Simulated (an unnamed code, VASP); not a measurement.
# Cross-check of MoSe2 between VASP and the unnamed code, part 2 of 2

Aim: how closely do two programs agree when they are given the same cell, functional and k mesh? The cell is taken from a series of runs on this material, whose earlier steps may have relaxed, scaled, displaced or heated it; both programs get it as it stands.

VASP 6.6.1 and the unnamed code.

So far: The structure; VASP: zone-centre phonons, PBE with D3(BJ).

## Step 3: unnamed code: zone-centre phonons, PBE with D3(BJ)

Level of this step: the unnamed code beside VASP: Kohn-Sham DFT, plane waves, PBE with D3(BJ) (unnamed code).

The unnamed code runs on its PAW soft_1 files.

The same cell, functional and mesh now go to the unnamed code, which takes its cutoff from its data sets.

input.yaml

```yaml
crystal:
  lattice:
    - [3.2871908673, 0.0, 0.0]
    - [-1.6435954336, 2.8467907982, 0.0]
    - [0.0, 0.0, 12.9042562227]
  atoms:
    - { symbol: Se, position: [0.3333333333, 0.6666666667, 0.620363391] }
    - { symbol: Se, position: [0.6666666667, 0.3333333333, 0.120363391] }
    - { symbol: Se, position: [0.3333333333, 0.6666666667, 0.879636609] }
    - { symbol: Se, position: [0.6666666667, 0.3333333333, 0.379636609] }
    - { symbol: Mo, position: [0.3333333333, 0.6666666667, 0.25] }
    - { symbol: Mo, position: [0.6666666667, 0.3333333333, 0.75] }
kpoints:
  mp_grid: { grid: [12, 12, 3] }
hamiltonian:
  xc: pbe
  dispersion: d3bj
  pseudopotentials: { kind: paw, paw: { folder: soft_1 } }
scf:
  occupations: { method: fixed }
output:
  eigenvalues: true
phonons:
  method: dfpt
  dielectric: true
  rigid_motions: translations
```

The run is started by

```console
$ dft run input.yaml --threads 4 --pin off --max-ram 16384MiB --backend cpu --events-out ev --progress --plain --runs-dir out
```

Numbers of over 12 decimals in the logs are rounded to 6 here.

The log of the run:

```text
Engine: dft, x86_64-unknown-linux-gnu
Pseudopotentials: kind: paw
Pseudopotential: Se, paw, valence charge 16, recommended cutoff 420 eV (normal), soft_1/Se.paw
Pseudopotential: Mo, paw, valence charge 14, recommended cutoff 420 eV (normal), soft_1/Mo.paw
Functional definition: PBE
  parameter kappa = 0.804
  parameter beta = 0.066725
  exchange = pbe_x(kappa = kappa, mu = beta*pi^2/3)
  correlation = pbe_c(beta = beta)
Crystal: 6 atoms, lattice volume = 120.757 Å³
Basis set: ecut = 420 eV, 2395 PW (Γ), exchange–correlation on 48×48×180 points (8 copies of the dense FFT grid, shifted against one another)
Bands: 56, of which v1, the nominal top of the filled ones, is band 46 counted from 1 (45 counted from 0)
Symmetry: 24 space group operations
k-points: 121 of 432 (irreducible under 2 space group operations, time reversal used)
Non-local potential: Se, projectors of the file, l = 0: 2, l = 1: 2, l = 2: 3, l = 3: 1
Non-local potential: Mo, projectors of the file, l = 0: 3, l = 1: 2, l = 2: 2, l = 3: 1
PAW form: soft (Blöchl's): semilocal exchange-correlation on the pseudo side does not see the compensation charge
PAW one-centre angular grid: Se, 590 points (default); XC on 64 Gauss nodes
PAW one-centre angular grid: Mo, 590 points (default); XC on 64 Gauss nodes
Initial density: superposition of atomic densities (chi_scale 0.1, normalization cell, long waves kept (reshape's long-wave potential 0.09 eV rms))
Initial wavefunctions: pseudopotential atomic-orbital guess
Functional: x = pbe(κ = 0.804, μ = 0.219515), c = pbe(β = 0.066725)
SCF iter   1: F=—  HF=-31796.663095 eV  |F-HF|=—  |Δ(HF+E_count)|=         —  Δρ=4.19e-2  dr2=5.56e0  ethr=3.10e-3  ⟨swp⟩=4.8  Hψ=20741  notcnv=0  defer=743
preconditioner: auto → Resta (q_TF=auto, 2.607 Å⁻¹)  ε∞=6.4  [insulator: Δε(μ)=0.746 eV  Ē_g=8.695 eV  n_scr=40 (ndim 8)  ℏωp=20.3 eV  f_vac=0.017  ε∞_Penn≈6.4]
SCF iter   2: F=—  HF=-31795.688080 eV  |F-HF|=—  |Δ(HF+E_count)|=   9.75e-1  Δρ=2.64e-2  dr2=1.46e0  ethr=3.10e-3  ⟨swp⟩=2.0  Hψ=9011  notcnv=0  defer=582
SCF iter   3: F=—  HF=-31795.361114 eV  |F-HF|=—  |Δ(HF+E_count)|=   3.27e-1  Δρ=1.38e-2  dr2=6.93e-1  ethr=1.59e-3  ⟨swp⟩=2.6  Hψ=10203  notcnv=0  defer=474
SCF iter   4: F=—  HF=-31795.275995 eV  |F-HF|=—  |Δ(HF+E_count)|=   8.51e-2  Δρ=3.66e-3  dr2=1.97e-2  ethr=7.53e-4  ⟨swp⟩=2.0  Hψ=7944  notcnv=0  defer=905
SCF iter   5: F=—  HF=-31795.277600 eV  |F-HF|=—  |Δ(HF+E_count)|=   1.61e-3  Δρ=8.65e-4  dr2=2.68e-3  ethr=2.14e-5  ⟨swp⟩=2.0  Hψ=11057  notcnv=0  defer=966
SCF iter   6: F=—  HF=-31795.278342 eV  |F-HF|=—  |Δ(HF+E_count)|=   7.42e-4  Δρ=3.60e-4  dr2=1.84e-4  ethr=2.92e-6  ⟨swp⟩=2.0  Hψ=12092  notcnv=0  defer=968
SCF iter   7: F=—  HF=-31795.278294 eV  |F-HF|=—  |Δ(HF+E_count)|=   4.84e-5  Δρ=1.52e-4  dr2=5.35e-5  ethr=2.00e-7  ⟨swp⟩=2.0  Hψ=11912  notcnv=0  defer=790
SCF iter   8: F=—  HF=-31795.278332 eV  |F-HF|=—  |Δ(HF+E_count)|=   3.82e-5  Δρ=5.64e-5  dr2=2.86e-6  ethr=5.81e-8  ⟨swp⟩=2.0  Hψ=8505  notcnv=0  defer=242
SCF iter   9: F=—  HF=-31795.278339 eV  |F-HF|=—  |Δ(HF+E_count)|=   6.96e-6  Δρ=1.26e-5  dr2=1.47e-7  ethr=3.11e-9  ⟨swp⟩=2.1  Hψ=8722  notcnv=0  defer=242
SCF iter  10: F=—  HF=-31795.278339 eV  |F-HF|=—  |Δ(HF+E_count)|=   2.35e-7  Δρ=4.15e-6  dr2=1.40e-8  ethr=1.60e-10  ⟨swp⟩=2.0  Hψ=11849  notcnv=0  defer=242
SCF iter  11: F=—  HF=-31795.278339 eV  |F-HF|=—  |Δ(HF+E_count)|=   1.90e-8  Δρ=1.04e-6  dr2=8.27e-10  ethr=1.52e-11  ⟨swp⟩=2.0  Hψ=11861  notcnv=0  defer=242
SCF iter  12: F=—  HF=-31795.278339 eV  |F-HF|=—  |Δ(HF+E_count)|=  4.40e-10  Δρ=2.79e-7  dr2=1.92e-10  ethr=1.00e-12  ⟨swp⟩=13.5  Hψ=40131  notcnv=0
SCF iter  13: F=—  HF=-31795.278339 eV  |F-HF|=—  |Δ(HF+E_count)|=  3.27e-11  Δρ=1.96e-7  dr2=1.23e-10  ethr=1.00e-12  ⟨swp⟩=6.0  Hψ=30929  notcnv=0
SCF iter  14: F=-31795.278339 eV  HF=-31795.278339 eV  |F-HF|=7.28e-12  |Δ(HF+E_count)|=  3.64e-12  Δρ=8.09e-8  dr2=1.82e-11  ethr=1.00e-12  ⟨swp⟩=5.0  Hψ=25749  notcnv=0
SCF 1 converged in 14 iterations: F = -31795.278339 eV  dr2 = 1.82e-11
  greatest PAW one-centre occupation: 1.000 electrons in one spin orbital (limit 2), on the Se atom at site 3 (counted from 0), in its partial waves of l = 2
NSCF: frozen V_eff on 4 k-points
DFPT response loops at Γ: preconditioner auto → Resta (q_TF=auto, 2.607 Å⁻¹)  ε∞=8.4 (no band partly filled); β = 1.00, the filter's whole step (`scf.mixing.beta` (0.50) is not read by the response loops at its default; to damp them type it under 1.00, their step now; it binds the ground state too); Broyden in place of MSR1
── the response to a field inside a basis, on 12×12×4 k-points: an SCF that follows is theirs, and a resumed run solves both again ──
Bands: 47, of which v1, the nominal top of the filled ones, is band 46 counted from 1 (45 counted from 0)
k-points: 84 of 576 (irreducible under 8 space group operations)
Initial density: handed on by an earlier stage of this run
Initial wavefunctions: pseudopotential atomic-orbital guess (no wavefunctions were taken with the density)
Eigensolver: Dense (84 Hₖ)
SCF iter   1: F=—  HF=-31795.051580 eV  |F-HF|=—  |Δ(HF+E_count)|=         —  Δρ=5.20e-4  dr2=1.14e-4  ethr=1.00e-1
preconditioner: auto → Resta (q_TF=auto, 2.607 Å⁻¹)  ε∞=10.1  [insulator: Δε(μ)=0.897 eV  Ē_g=6.734 eV  n_scr=40 (ndim 8)  ℏωp=20.3 eV  f_vac=0.040  ε∞_Penn≈10.1]
SCF iter   2: F=—  HF=-31795.051656 eV  |F-HF|=—  |Δ(HF+E_count)|=   7.52e-5  Δρ=3.03e-4  dr2=4.38e-5  ethr=1.24e-7
SCF iter   3: F=—  HF=-31795.051695 eV  |F-HF|=—  |Δ(HF+E_count)|=   3.91e-5  Δρ=4.87e-5  dr2=4.52e-6  ethr=4.76e-8
SCF iter   4: F=—  HF=-31795.051694 eV  |F-HF|=—  |Δ(HF+E_count)|=   2.85e-7  Δρ=2.29e-5  dr2=9.72e-7  ethr=4.91e-9
SCF iter   5: F=-31795.051695 eV  HF=-31795.051695 eV  |F-HF|=5.97e-9  |Δ(HF+E_count)|=   3.66e-7  Δρ=7.55e-6  dr2=7.57e-8  ethr=1.06e-9
SCF 1 converged in 5 iterations: F = -31795.051695 eV  dr2 = 7.57e-8
DFPT response loops at Γ: preconditioner auto → Resta (q_TF=auto, 2.607 Å⁻¹)  ε∞=8.2 (no band partly filled); β = 1.00, the filter's whole step (`scf.mixing.beta` (0.50) is not read by the response loops at its default; to damp them type it under 1.00, their step now; it binds the ground state too); Broyden in place of MSR1
SCF converged after 14 iterations
Free energy (F): -31795.278339 eV
Harris-Foulkes:  -31795.278339 eV  (|F-HF|=7.28e-12)
Internal energy: -31795.278339 eV  (E = F + TS)
E sigma→0 (E₀):  -31795.278339 eV
Fermi energy:    12.119879 eV
--- Per-component energies (eV) ---
  E_band       = -1655.297275
  E_kinetic    = 1289.542981
  E_local      = -12599.724540  (includes V_loc(G=0)·N_el)
  E_nonlocal   = -1119.719761
  E_hartree    = 6324.796068
  E_xc         = -694.804129
  E_vxc        = -803.673033  (∫ρ·V_xc dr)
  E_paw        = -14943.764041  (= ΣΔE_a)
  E_vpaw       = -1071.313440  (= ΣTr[D̂ρ^β])
  E_aug_tail   = -0.001449  (compensation charges beyond the density's cutoff)
  E_ewald      = -10048.784556
  E_disp       = -2.818914  (pairwise vdW)
  E_smearing   = -0.000000  (= −TS)
  E_closure    = -0.000000  (closes the sum)
  Σ components = -31795.278339   (vs F -31795.278339, Δ=0.00e0)
--- Band table (eV; the first three rows and the last of 121) ---
  k-point 0: bands = [... 42 lower, 10.6656, 11.0122, 11.3556, 12.1199, 14.6120, 14.6120, 14.6861, 14.6861, ... 6 higher]
  k-point 1: bands = [... 42 lower, 10.6529, 10.6529, 11.7826, 12.0469, 14.6190, 14.6190, 14.6472, 14.6472, ... 6 higher]
  k-point 2: bands = [... 42 lower, 10.6576, 11.0362, 11.5176, 11.9582, 14.4005, 14.4221, 14.4726, 14.5764, ... 6 higher]
  k-point 120: bands = [... 42 lower, 9.9344, 10.1471, 11.2973, 11.3716, 13.4202, 13.7192, 14.0728, 14.1464, ... 6 higher]
--- Phonons (Γ-DFPT): 4 representative perturbations + reference, on 121 of 432 k-points (Σ response iterations 14) ---
  k mesh reduced under 2 symmetry operations, with k and −k counted as one. Each operation leaves every solved perturbation unchanged. A smaller set is not considered because the run solves the response to a homogeneous field
  ASR residual: 7.470e-5 → 0.000e0 eV/Å²; symmetrization residual: 2.938e-5 eV/Å²
  pairwise dispersion correction: d3bj (s6 = 1.0, s8 = 0.7875, a1 = 0.4289, a2_bohr = 4.4407), with the weights of each atom's references fixed at the reference crystal's, and the forces and stress that the weights' published response gives there kept as a pressure on the atom's counted neighbours (hamiltonian.dispersion)
  ASR residual per site (eV/Å²): 6.67e-5 6.67e-5 6.67e-5 6.67e-5 7.47e-5 7.47e-5
  Γ frequencies (cm⁻¹): 0.00 0.00 0.00 26.72 26.72 44.12 164.47 164.47 166.22 166.22 236.89 241.79 280.92 280.92 281.08 281.08 344.84 348.20
  ε∞ (high-frequency dielectric tensor):
       16.834809     0.000000     0.000000
        0.000000    16.834809     0.000000
        0.000000     0.000000     8.212516
  ε⁰ (static dielectric tensor: ions relaxed, cell fixed):
       17.384573     0.000000     0.000000
        0.000000    17.384573    -0.000000
        0.000000    -0.000000     8.328779
  ε⁰ − ε∞ (ionic part):
        0.549764     0.000000     0.000000
        0.000000     0.549764    -0.000000
        0.000000    -0.000000     0.116264
  softest optical mode at Γ: 26.72 cm⁻¹; the repairs (sum rule, projections) moved no ω² at Γ by more than (1.43 cm⁻¹)²
  Born effective charges Z* (e; rows j = field, columns β = displacement):
    site 0:
         0.89180    0.00000   -0.00000
         0.00000    0.89180   -0.00000
        -0.00000   -0.00000    0.50314
    site 1:
         0.89180    0.00000    0.00000
         0.00000    0.89180    0.00000
         0.00000    0.00000    0.50314
    site 2:
         0.89180    0.00000    0.00000
         0.00000    0.89180    0.00000
         0.00000    0.00000    0.50314
    site 3:
         0.89180    0.00000   -0.00000
         0.00000    0.89180   -0.00000
        -0.00000   -0.00000    0.50314
    site 4:
        -1.78360   -0.00000    0.00000
        -0.00000   -1.78360    0.00000
        -0.00000   -0.00000   -1.00629
    site 5:
[...]
Z* charge neutrality: 2.764e-2 e pre-enforcement
  solved inside a basis spanned on kpoints, on 12×12×4 k-points, its susceptibility summed on 16×16×4: ε∞ is read to err by 1.0e-1, Z* by 2.7e-2 e (field_mesh: kpoints solves on kpoints); Z* is corrected for what the basis lacks
  optical modes at Γ without the LO–TO term, one row a degenerate level:
      ω (cm⁻¹)  modes    IR ((D/Å)²/amu)
[...]
optical modes at Γ + LO–TO along q̂ = [1.0000, 0.0000, 0.0000]:
      ω (cm⁻¹)  modes    IR ((D/Å)²/amu)
[...]
optical modes at Γ + LO–TO along q̂ = [0.0000, 1.0000, 0.0000]:
      ω (cm⁻¹)  modes    IR ((D/Å)²/amu)
[...]
optical modes at Γ + LO–TO along q̂ = [0.0000, 0.0000, 1.0000]:
      ω (cm⁻¹)  modes    IR ((D/Å)²/amu)
[...]
164.47      2             0.0000
        166.22      2             0.0000
        236.89      1             0.0000
        241.79      1             0.0000
        280.92      2             0.0000
        281.08      2             4.9184
        347.28      1             0.7828
        348.20      1             0.0000
```

It took 3.1 min on 4 threads of Intel Xeon Platinum 8488C (Sapphire Rapids), shared host; peak memory 3.2 GiB.

## Step 4: Differences

Known differences besides the potentials themselves: fixed occupations in the unnamed code, narrow Gaussian smearing in VASP; the data sets hold 92 valence electrons in the unnamed code (on its PAW soft_1 files) and 52 in VASP; the cutoff is 420 eV in the unnamed code and 500 eV in VASP; the unnamed code takes the dispersion share of the force constants at frozen C6 weights, VASP differentiates the full forces; VASP uses finite displacements, the unnamed code perturbation theory. Total energies have different zeros and are not compared.

Compared:

| quantity | unnamed code | VASP | difference |
| --- | --- | --- | --- |
| optical mode 1 to 2 (cm⁻¹) | 26.7 | 27.1 | -0.4 |
| optical mode 3 (cm⁻¹) | 44.1 | 44.4 | -0.3 |
| optical mode 4 to 5 (cm⁻¹) | 164.5 | 164.7 | -0.14 % |
| optical mode 6 to 7 (cm⁻¹) | 166.2 | 166.5 | -0.15 % |
| optical mode 8 (cm⁻¹) | 236.9 | 237.7 | -0.32 % |
| optical mode 9 (cm⁻¹) | 241.8 | 242.5 | -0.31 % |
| optical mode 10 to 11 (cm⁻¹) | 280.9 | 281.3 | -0.15 % |
| optical mode 12 to 13 (cm⁻¹) | 281.1 | 281.5 | -0.16 % |
| optical mode 14 (cm⁻¹) | 344.8 | 345.9 | -0.32 % |
| optical mode 15 (cm⁻¹) | 348.2 | 349.3 | -0.33 % |

Modes are paired by rising frequency, not by their patterns, so a pair may set unlike modes beside each other; they are those without the splitting of longitudinal modes.

## Step 5: Results

| Property | Result |
| --- | --- |
| r.m.s. difference of the optical zone-centre modes, each program's sorted by frequency (zone-centre phonons, PBE with D3(BJ)) | 0.58 cm⁻¹ |

**Reading.** The r.m.s. difference of the optical zone-centre modes, each program's sorted by frequency is 0.58 cm⁻¹ (zone-centre phonons, PBE with D3(BJ)). The data sets hold unlike numbers of valence electrons (92 in the unnamed code and 52 in VASP), so part of the differences may come from the potentials. Such differences can come from data sets, numerical settings and the points named under the comparisons, not from the functional's error against experiment.

[Lines on the potential files, build, host, timing and source positions are cut from VASP's logs without a mark.]

[Logs are printed without paths, hosts, clocks, repeated set-up lines and the standing remarks that a program may print on its own settings, such as how far it seeks lower states.]

[Hosts, paths, dates, database ids (printed as entryN), source tags and the programs' standing remarks are cut or masked in the printed files.]

[VASP runs that did not converge can be left out without a line of their own.]
